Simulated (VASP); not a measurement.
# Si11GeN15 (a cell with a defect) in VASP: further runs

Runs on Si11GeN15 (a cell with a defect). Level: PBE. Tasks: single point.

Program: VASP 6.6.1. These are calculated values, not measurements. Logs are shortened: lines on timing, memory, paths and dates and some standing lists are left out, and cuts for length are marked.

## Step 1: The cell of the first run

The cell holds a defect, 27 atoms: a = 7.663 Å, b = 7.663 Å, c = 5.852 Å, α = 90.00°, β = 90.00°, γ = 120.00°.

## Step 2: Single point, PBE

Input file INCAR:

```
PREC     = Accurate       # precision mode
ENCUT    = 520            # plane-wave cutoff, eV
EDIFF    = 1E-6           # SCF threshold, eV
ISMEAR   = -1             # smearing method
SIGMA    = 0.01           # smearing width, eV
LREAL    = False          # projectors in reciprocal space
LASPH    = True           # aspherical terms in the spheres
NELM     = 120            # most SCF steps
ALGO     = Normal         # electronic algorithm
ISIF     = 2              # what is computed and relaxed
LWAVE    = False          # write WAVECAR
LCHARG   = False          # write CHGCAR
GGA      = PE             # functional
NELECT   = 130.0        
NBANDS   = 86             # bands
GGA_COMPAT= False
```

Input file KPOINTS:

```
Automatic mesh
0
Gamma
  1 1 1
  0.25 0.25 0.25
```

Input file POSCAR:

```
Si11GeN15
1.0
    7.6633883300      0.0000000000      0.0000000000
   -3.8316941700      6.6366889800      0.0000000000
    0.0000000000      0.0000000000      5.8522780000
Si N Ge
11 15 1
Direct
    0.2648280286      0.8488054837      0.3725615905
    0.4064492556      0.2427029510      0.1272952173
    0.8381885274      0.5977946250      0.1279754653
    0.1551391150      0.4159928254      0.3697582377
    0.5845362908      0.7440992059      0.3679937966
    0.7595864074      0.1641466103      0.1270958078
    0.2641452962      0.8484917731      0.8778173217
    0.8811481940      0.6780890311      0.6264417036
    0.1559588760      0.4163564103      0.8789068120
    0.5844744432      0.7447908159      0.8810189810
    0.7815546791      0.1231139507      0.6250446407
    0.3330214139      0.6677162382      0.3755799024
    0.6675994779      0.3344865198      0.1364793333
    0.9944528890      0.7050285186      0.3736801293
    0.3304024799      0.9879873864      0.1251447727
    0.6574376288      0.6725364129      0.1245808897
    0.2995056790      0.2962061362      0.3601628289
    0.0141306141      0.3475737686      0.1238285331
    0.7114275811      0.0096100631      0.3694287934
    0.3330005586      0.6681315055      0.8681911556
    0.9923184269      0.7015080885      0.8800212498
    0.3742853353      1.0063206247      0.6259523215
    0.6540098807      0.6646369919      0.6250981242
    0.3044638170      0.2995101934      0.8916621869
    0.0085540226      0.3394310034      0.6246065207
    0.7101206832      0.0117951889      0.8815685106
    0.3704136395      0.2415781431      0.6253498210
```

Potentials or basis: VASP PAW PBE potentials, release 64 (Si, N, Ge_d).

Run with:

```bash
cat potpaw_PBE.64/Si/POTCAR potpaw_PBE.64/N/POTCAR potpaw_PBE.64/Ge_d/POTCAR > POTCAR
mpirun -np 1 vasp_std > vasp.out
```

OUTCAR:

```text
PREC = Accurate
   ENCUT = 520
   EDIFF = 1E-6
   ISMEAR = -1
   LREAL = False
   LASPH = True
   NELM = 120
   ISIF = 2
   GGA = PE
   NELECT = 130.0

 ion  position               nearest neighbor table
   1  0.265  0.849  0.373-  12 1.71  15 1.72  14 1.80  22 1.83   7 2.90   5 2.93   8 2.95   7 2.96
                             4 2.99   2 3.01
   2  0.406  0.243  0.127-  15 1.74  17 1.74  24 1.74  13 1.76  27 2.93  27 2.95   1 3.01   7 3.03
                             6 3.05   3 3.06
   3  0.838  0.598  0.128-  16 1.74  13 1.77  14 1.79  21 1.79   8 2.97   8 2.98   5 3.03  10 3.05
                             2 3.06   6 3.07
   4  0.155  0.416  0.370-  18 1.72  12 1.72  17 1.76  25 1.78   9 2.87   5 2.98   9 2.98   1 2.99
                            27 2.99  11 3.01   6 3.01
   5  0.585  0.744  0.368-  12 1.71  16 1.72  19 1.76  23 1.80  10 2.85  11 2.93   1 2.93   8 2.98
                             4 2.98  10 3.00   3 3.03   6 3.14
   6  0.760  0.164  0.127-  18 1.74  19 1.76  13 1.77  26 1.77  11 2.94  11 2.97   4 3.01   9 3.03
                             2 3.05   3 3.07   5 3.14  10 3.14
   7  0.264  0.848  0.878-  20 1.71  15 1.72  21 1.81  22 1.82   1 2.90  10 2.93   8 2.94   1 2.96
                             9 2.98   2 3.03
   8  0.881  0.678  0.626-  14 1.67  21 1.68  23 1.69   7 2.94   1 2.95   3 2.97  10 2.97   5 2.98
                             3 2.98
   9  0.156  0.416  0.879-  18 1.71  20 1.72  24 1.77  25 1.78   4 2.87  10 2.98   4 2.98  27 2.98
[... 5 lines left out ...]
  12  0.333  0.668  0.376-   1 1.71   5 1.71   4 1.72
  13  0.668  0.334  0.136-   2 1.76   6 1.77   3 1.77
  14  0.994  0.705  0.374-   8 1.67   3 1.79   1 1.80
  15  0.330  0.988  0.125-   1 1.72   7 1.72   2 1.74
  16  0.657  0.673  0.125-   5 1.72  10 1.72   3 1.74
  17  0.300  0.296  0.360-   2 1.74   4 1.76  27 1.76
  18  0.014  0.348  0.124-   9 1.71   4 1.72   6 1.74
  19  0.711  0.010  0.369-  11 1.68   5 1.76   6 1.76
  20  0.333  0.668  0.868-   7 1.71  10 1.71   9 1.72
  21  0.992  0.702  0.880-   8 1.68   3 1.79   7 1.81
  22  0.374  0.006  0.626-  27 1.82   7 1.82   1 1.83
  23  0.654  0.665  0.625-   8 1.69  10 1.80   5 1.80
  24  0.304  0.300  0.892-   2 1.74  27 1.76   9 1.77
  25  0.009  0.339  0.625-  11 1.70   4 1.78   9 1.78
  26  0.710  0.012  0.882-  11 1.68   6 1.77  10 1.77
  27  0.370  0.242  0.625-  24 1.76  17 1.76  22 1.82   2 2.93   2 2.95   9 2.98   4 2.99

  LATTYP: Found a hexagonal cell.
 ALAT       =     7.6633883300
 C/A-ratio  =     0.7636671597

  Lattice vectors:

 A1 = (   7.6633883300,   0.0000000000,   0.0000000000)
 A2 = (  -3.8316941700,   6.6366889800,   0.0000000000)
 A3 = (   0.0000000000,   0.0000000000,   5.8522780000)

Analysis of symmetry for initial positions (statically):
=====================================================================
 Subroutine PRICEL returns:
 Original cell was already a primitive cell.

 Routine SETGRP: Setting up the symmetry group for a
 hexagonal supercell.

 Subroutine GETGRP returns: Found  1 space group operations
 (whereof  1 operations were pure point group operations)
 out of a pool of 24 trial point group operations.

The static configuration has the point symmetry C_1 .

Analysis of symmetry for dynamics (positions and initial velocities):
=====================================================================
 Subroutine PRICEL returns:
 Original cell was already a primitive cell.

 Routine SETGRP: Setting up the symmetry group for a
 hexagonal supercell.

 Subroutine GETGRP returns: Found  1 space group operations
 (whereof  1 operations were pure point group operations)
 out of a pool of 24 trial point group operations.

The dynamic configuration has the point symmetry C_1 .

 Subroutine INISYM returns: Found  1 space group operations
 (whereof  1 operations are pure point group operations),
 and found     1 'primitive' translations

----------------------------------------------------------------------------------------

                                     Primitive cell

  volume of cell :     297.6441

  direct lattice vectors                    reciprocal lattice vectors
     7.663388330  0.000000000  0.000000000     0.130490582  0.075338772  0.000000000
    -3.831694170  6.636688980  0.000000000     0.000000000  0.150677545  0.000000000
     0.000000000  0.000000000  5.852278000     0.000000000  0.000000000  0.170873632

  length of vectors
     7.663388330  7.663388339  5.852278000     0.150677545  0.150677545  0.170873632

  position of ions in fractional coordinates (direct lattice)
     0.264828029  0.848805484  0.372561590
     0.406449256  0.242702951  0.127295217
     0.838188527  0.597794625  0.127975465
     0.155139115  0.415992825  0.369758238
     0.584536291  0.744099206  0.367993797
     0.759586407  0.164146610  0.127095808
[... 19 lines left out ...]
     0.710120683  0.011795189  0.881568511
     0.370413640  0.241578143  0.625349821

  ion indices of the primitive-cell ions
   primitive index   ion index
                 1           1
                 2           2
                 3           3
                 4           4
                 5           5
                 6           6
[... 19 lines left out ...]
                26          26
                27          27

----------------------------------------------------------------------------------------

 KPOINTS: Automatic mesh

Automatic generation of k-mesh.
 Grid dimensions read from file:
 generate k-points for:    1    1    1

 Generating k-lattice:

  Cartesian coordinates                     Fractional coordinates (reciprocal lattice)
     0.130490582  0.075338772  0.000000000     1.000000000  0.000000000  0.000000000
     0.000000000  0.150677545  0.000000000     0.000000000  1.000000000  0.000000000
     0.000000000  0.000000000  0.170873632     0.000000000  0.000000000  1.000000000

  Length of vectors
     0.150677545  0.150677545  0.170873632

  Shift w.r.t. Gamma in fractional coordinates (k-lattice)
     0.250000000  0.250000000  0.250000000

 Subroutine IBZKPT returns following result:
 ===========================================

 Found      6 irreducible k-points:

 Following reciprocal coordinates:
            Coordinates               Weight
  0.250000  0.250000  0.250000      2.000000
 -0.250000  0.500000  0.250000      2.000000
  0.500000  0.250000  0.250000      2.000000
 -0.250000 -0.250000  0.250000      2.000000
  0.250000  0.500000  0.250000      2.000000
  0.500000 -0.250000  0.250000      2.000000
   k-points           NKPTS =      6   k-points in BZ     NKDIM =      6   number of bands    NBANDS=     86
   number of dos      NEDOS =    301   number of ions     NIONS =     27
   total plane-waves  NPLWV = 172800
   dimension x,y,z NGX =    60 NGY =   60 NGZ =   48
   dimension x,y,z NGXF=   120 NGYF=  120 NGZF=   96
   ions per type =              11  15   1
   NGX,Y,Z   is equivalent  to a cutoff of  13.02, 13.02, 13.64 a.u.
   NGXF,Y,Z  is equivalent  to a cutoff of  26.03, 26.03, 27.27 a.u.
 SYSTEM =  unknown system
   PREC   = accura    normal or accurate (medium, high low for compatibility)
   ISTART =      0    job   : 0-new  1-cont  2-samecut
   ICHARG =      2    charge: 1-file 2-atom 10-const
   ISPIN  =      1    spin polarized calculation?
   LNONCOLLINEAR =      F non collinear calculations
   LSORBIT =      F    spin-orbit coupling
   LASPH  =      T    aspherical Exc in radial PAW
   ENCUT  =  520.0 eV  38.22 Ry    6.18 a.u.  14.25 14.25 10.88*2*pi/ulx,y,z
   NELM   =    120;   NELMIN=  2; NELMDL= -5     # of ELM steps
   EDIFF  = 0.1E-05   stopping-criterion for ELM
   LREAL  =      F    real-space projection
   EDIFFG = 0.1E-04   stopping-criterion for IOM
   NSW    =      0    number of steps for IOM
   IBRION =     -1    ionic relax: 0-MD 1-quasi-New 2-CG
   NFREE  =      0    steps in history (QN), initial steepest desc. (CG)
   ISIF   =      2    stress and relaxation
   ISYM   =      2    0-nonsym 1-usesym 2-fastsym
   POTIM  = 0.5000    time-step for ionic-motion
   TEBEG  =    0.0;   TEEND  =   0.0 temperature during run
   PSTRESS=    0.0 pullay stress
   NELECT =     130.0000    total number of electrons
   NUPDOWN=      -1.0000    fix difference up-down
   EMIN   =  10.00;   EMAX   =-10.00  energy-range for DOS
   EFERMI =   0.00;   METHOD = LEGACY
   ISMEAR =    -1;   SIGMA  =   0.01  broadening in eV -4-tet -1-fermi 0-gaus
   EFERMI_NEDOS =   21; number of points for ismear=-14 and -15
   IALGO  =     38    algorithm
   IMIX   =      4    mixing-type and parameters
     AMIX     =   0.40;   BMIX     =  1.00
     AMIX_MAG =   1.60;   BMIX_MAG =  1.00
  volume/ion in A,a.u.               =      11.02        74.39
  Fermi-wavevector in a.u.,A,eV,Ry     =   1.242101  2.347230 20.991267  1.542815
  Thomas-Fermi vector in A             =   2.376470
   LORBIT       =      0    0 simple, 1 ext, 2 COOP (PROOUT), +10 PAW based schemes
   GGA     = PE    functional components
   LHFCALC =     F    Hartree Fock is set to
   AEXX    =    0.0000 exact exchange contribution
   IVDW    =     0    specifies the selected vdW correction
   LEPSILON=     F    determine dielectric tensor
   LRPA    =     F    only Hartree local field effects (RPA)
 non-spin polarized calculation
  energy-cutoff  :      520.00
  volume of cell :      297.64
 maximum number of plane-waves:      8005
 NGX is ok and might be reduce to    60
   NGX = 29   NGY = 29   NGZ = 21

 number of electron     130.0000002 magnetization

 Free energy of the ion-electron system (eV)
  ---------------------------------------------------
  ext. energy  EPLUGINS =         0.00000000
  ---------------------------------------------------
  free energy    TOTEN  =      -234.26017988 eV

  energy without entropy =     -234.26017988  energy(sigma->0) =     -234.26017988

 E-fermi :   5.9965     XC(G=0): -10.5109

 val. band max:        5.7603028243   @ k =   0.5000   0.2500   0.2500
 cond. band min:       7.9937909629   @ k =   0.5000  -0.2500   0.2500
 fundamental gap:      2.2334881385
 Fermi energy:         5.9965148382

 k-point     1 :       0.2500    0.2500    0.2500
  band No.  band energies     occupation
      1     -18.5558      2.00000
      2     -18.4684      2.00000
      3     -18.4398      2.00000
      4     -18.3808      2.00000
      5     -18.3020      2.00000
      6     -11.1356      2.00000
[... 469 lines left out ...]
     76      12.2152      0.00000
     77      12.2786      0.00000
 [bands above 77 left out]

------------------------ aborting loop because EDIFF is reached ----------------------------------------

  FORCE on cell =-STRESS in cart. coord.  units (eV):
  Direction    XX          YY          ZZ          XY          YZ          ZX
  --------------------------------------------------------------------------------------
  -------------------------------------------------------------------------------------
  Total      -25.4372546    -28.4904213    -28.0385950     -3.6860220     -0.0159863     -0.2241563
  in kB     -136.9252594   -153.3600380   -150.9279186    -19.8413519     -0.0860522     -1.2066027
  external PRESSURE =    -147.0710720 kB  Pullay stress =       0.0000000 kB

 VOLUME and BASIS-vectors are now :
 -----------------------------------------------------------------------------
  energy-cutoff  :      520.00
  volume of cell :      297.64
      direct lattice vectors                 reciprocal lattice vectors
     7.663388330  0.000000000  0.000000000     0.130490582  0.075338772  0.000000000
    -3.831694170  6.636688980  0.000000000     0.000000000  0.150677545  0.000000000
     0.000000000  0.000000000  5.852278000     0.000000000  0.000000000  0.170873632

 POSITION                                       TOTAL-FORCE (eV/Angst)
 -----------------------------------------------------------------------------------
     -1.22288      5.63326      2.18033        -0.033836      0.030510      0.132017
      2.18481      1.61074      0.74497        -0.012801      0.117910     -0.034076
      4.13280      3.96738      0.74895         0.032536      0.036936     -0.021257
     -0.40507      2.76082      2.16393         0.060022      0.168009     -0.052184
      1.62837      4.93835      2.15360        -0.024764     -0.107784      0.074543
      5.19205      1.08939      0.74380         0.046741      0.223700     -0.074622
[... 19 lines left out ...]
      5.39673      0.07828      5.15918        -0.111839      0.018592      0.091008
      1.91297      1.60328      3.65972        -0.357460     -0.730976      0.032736
 -----------------------------------------------------------------------------------
    total drift:                                0.000144      0.000102     -0.000447

  FREE ENERGIE OF THE ION-ELECTRON SYSTEM (eV)
  ---------------------------------------------------
  free  energy   TOTEN  =      -234.2601798756 eV

  energy  without entropy=     -234.2601798756  energy(sigma->0) =     -234.26017988
```

Wall time 6.5 min (1 thread of Intel Xeon 8259CL, shared host); peak memory 0.46 GiB.

Results:

```yaml
Free_energy: -234.2602 eV
Largest_force: 1.590 eV/Å
```

Forces on the atoms (eV/Å):
```
Si  -0.034  0.031  0.132
Si  -0.013  0.118 -0.034
Si   0.033  0.037 -0.021
Si   0.060  0.168 -0.052
Si  -0.025 -0.108  0.075
Si   0.047  0.224 -0.075
Si  -0.077 -0.005 -0.057
Si   0.062  0.292  0.024
Si   0.123  0.121  0.051
Si  -0.011 -0.034  0.008
Si   0.776  0.095  0.039
N    0.005  0.046  0.017
N    0.111  0.198 -0.170
N    0.015 -0.006  0.068
N    0.089 -0.106 -0.017
N    0.021  0.152 -0.013
N    0.231  0.084 -0.034
N   -0.063 -0.113  0.076
N   -0.152  0.183 -0.041
N    0.017  0.022  0.131
N    0.106  0.105 -0.138
N   -1.008 -1.227 -0.085
N   -0.061  0.378 -0.024
N    0.086  0.080  0.011
N    0.132 -0.022  0.006
N   -0.112  0.019  0.091
Ge  -0.357 -0.731  0.033
```

Levels at points of the mesh, in eV from the Fermi level:
```
           k point  band 61  band 62  band 63  band 64  band 65  band 66  band 67  band 68  band 69  band 70
(0.25, 0.25, 0.25)    -0.88    -0.83    -0.74    -0.53    -0.25     2.01     3.38     4.03     4.37     5.43
```

Caveat: the k points lie up to 1.07 Å⁻¹ apart; the cell carries a net charge on a neutralising background, which shifts energy and pressure; the cell is charged against a uniform background, so pressure and absolute levels hang on convention.

## Step 3: Single point, PBE

Input file INCAR:

```
PREC = Accurate ; ENCUT = 520
EDIFF = 1E-6 ; ISMEAR = -1
SIGMA = 0.01 ; LREAL = False
LASPH = True ; NELM = 120
ALGO = Normal ; ISIF = 2
LWAVE = False ; LCHARG = False
GGA = PE ; NELECT = 130.0
NBANDS = 86 ; GGA_COMPAT = False
```

KPOINTS is that of step 2.

Input file POSCAR:

```
Si11GeN15
1.0
    7.6633883300      0.0000000000      0.0000000000
   -3.8316941700      6.6366889800      0.0000000000
    0.0000000000      0.0000000000      5.8522780000
Si N Ge
11 15 1
Direct
    0.2670279520      0.8480533014      0.3643007048
    0.4040212214      0.2461460835      0.1263919793
    0.8368701026      0.5946386838      0.1275976637
    0.1491063221      0.4101388521      0.3733677723
    0.5891294043      0.7486454488      0.3658196005
    0.7621436856      0.1599115166      0.1270095166
    0.2679326626      0.8497473691      0.8846186049
    0.8790485718      0.6641468379      0.6263461852
    0.1499093506      0.4106529639      0.8749533088
    0.5896853443      0.7494185753      0.8828403230
    0.7449113132      0.1298844955      0.6253077861
    0.3342867900      0.6686085506      0.3797094055
    0.6666360285      0.3320655837      0.1359796988
    0.9964560494      0.7091105240      0.3743685792
    0.3285979736      0.9904503616      0.1252426833
    0.6549199510      0.6677542090      0.1246470178
    0.2963726457      0.2951354216      0.3622580814
    0.0140593110      0.3530409527      0.1236984983
    0.7196826994      0.0087094634      0.3696290573
    0.3345708259      0.6696072414      0.8644457765
    0.9946821251      0.7047416286      0.8791016080
    0.4773326166      1.0937217371      0.6298562714
    0.6456616808      0.6459440864      0.6245897751
    0.3002964845      0.2977864423      0.8884318209
   -0.0032389584      0.3398513938      0.6243983967
    0.7198716066      0.0100714378      0.8820594305
    0.4177813321      0.2992552470      0.6245321907
```

Potentials or basis: VASP PAW PBE potentials, release 64 (Si, N, Ge_d).

Run with:

```bash
cat potpaw_PBE.64/Si/POTCAR potpaw_PBE.64/N/POTCAR potpaw_PBE.64/Ge_d/POTCAR > POTCAR
mpirun -np 1 vasp_std > vasp.out
```

Wall time 8 min (1 thread of Intel Xeon 8259CL, shared host); peak memory 0.46 GiB.

Results (log left out):

| Item | Value |
| --- | --- |
| Free energy | -231.9307 eV |
| Largest force | 2.246 eV/Å |

Forces on the atoms (eV/Å):
```
Si   0.179  0.427  0.210
Si  -0.131  0.180  0.002
Si   0.211  0.142 -0.004
Si  -0.137  0.149  0.003
Si   0.021 -0.156  0.012
Si   0.169  0.102 -0.074
Si   0.225  0.380 -0.192
Si   0.188  0.674  0.015
Si  -0.059  0.161 -0.010
Si  -0.039 -0.155  0.073
Si  -0.092 -0.133  0.058
N   -0.006  0.011  0.039
N    0.129  0.168 -0.191
N    0.157  0.182  0.065
N    0.097  0.009 -0.005
N    0.087  0.021 -0.033
N    0.166  0.051  0.034
N   -0.140 -0.058  0.095
N    0.006  0.001 -0.101
N    0.015  0.026  0.072
N    0.219  0.357 -0.150
N   -0.865 -2.069 -0.116
N    0.111  0.044  0.006
N   -0.037  0.079  0.015
N   -0.360 -0.065  0.005
N    0.046 -0.066  0.155
Ge  -0.160 -0.462  0.016
```

Levels at points of the mesh, in eV from the Fermi level:
```
           k point  band 61  band 62  band 63  band 64  band 65  band 66  band 67  band 68  band 69  band 70
(0.25, 0.25, 0.25)    -0.92    -0.84    -0.65    -0.48    -0.40     1.67     2.69     3.35     3.86     4.69
```

Caveat: the k points lie up to 1.07 Å⁻¹ apart; the cell carries a net charge on a neutralising background, which shifts energy and pressure; the cell is charged against a uniform background, so pressure and absolute levels hang on convention.
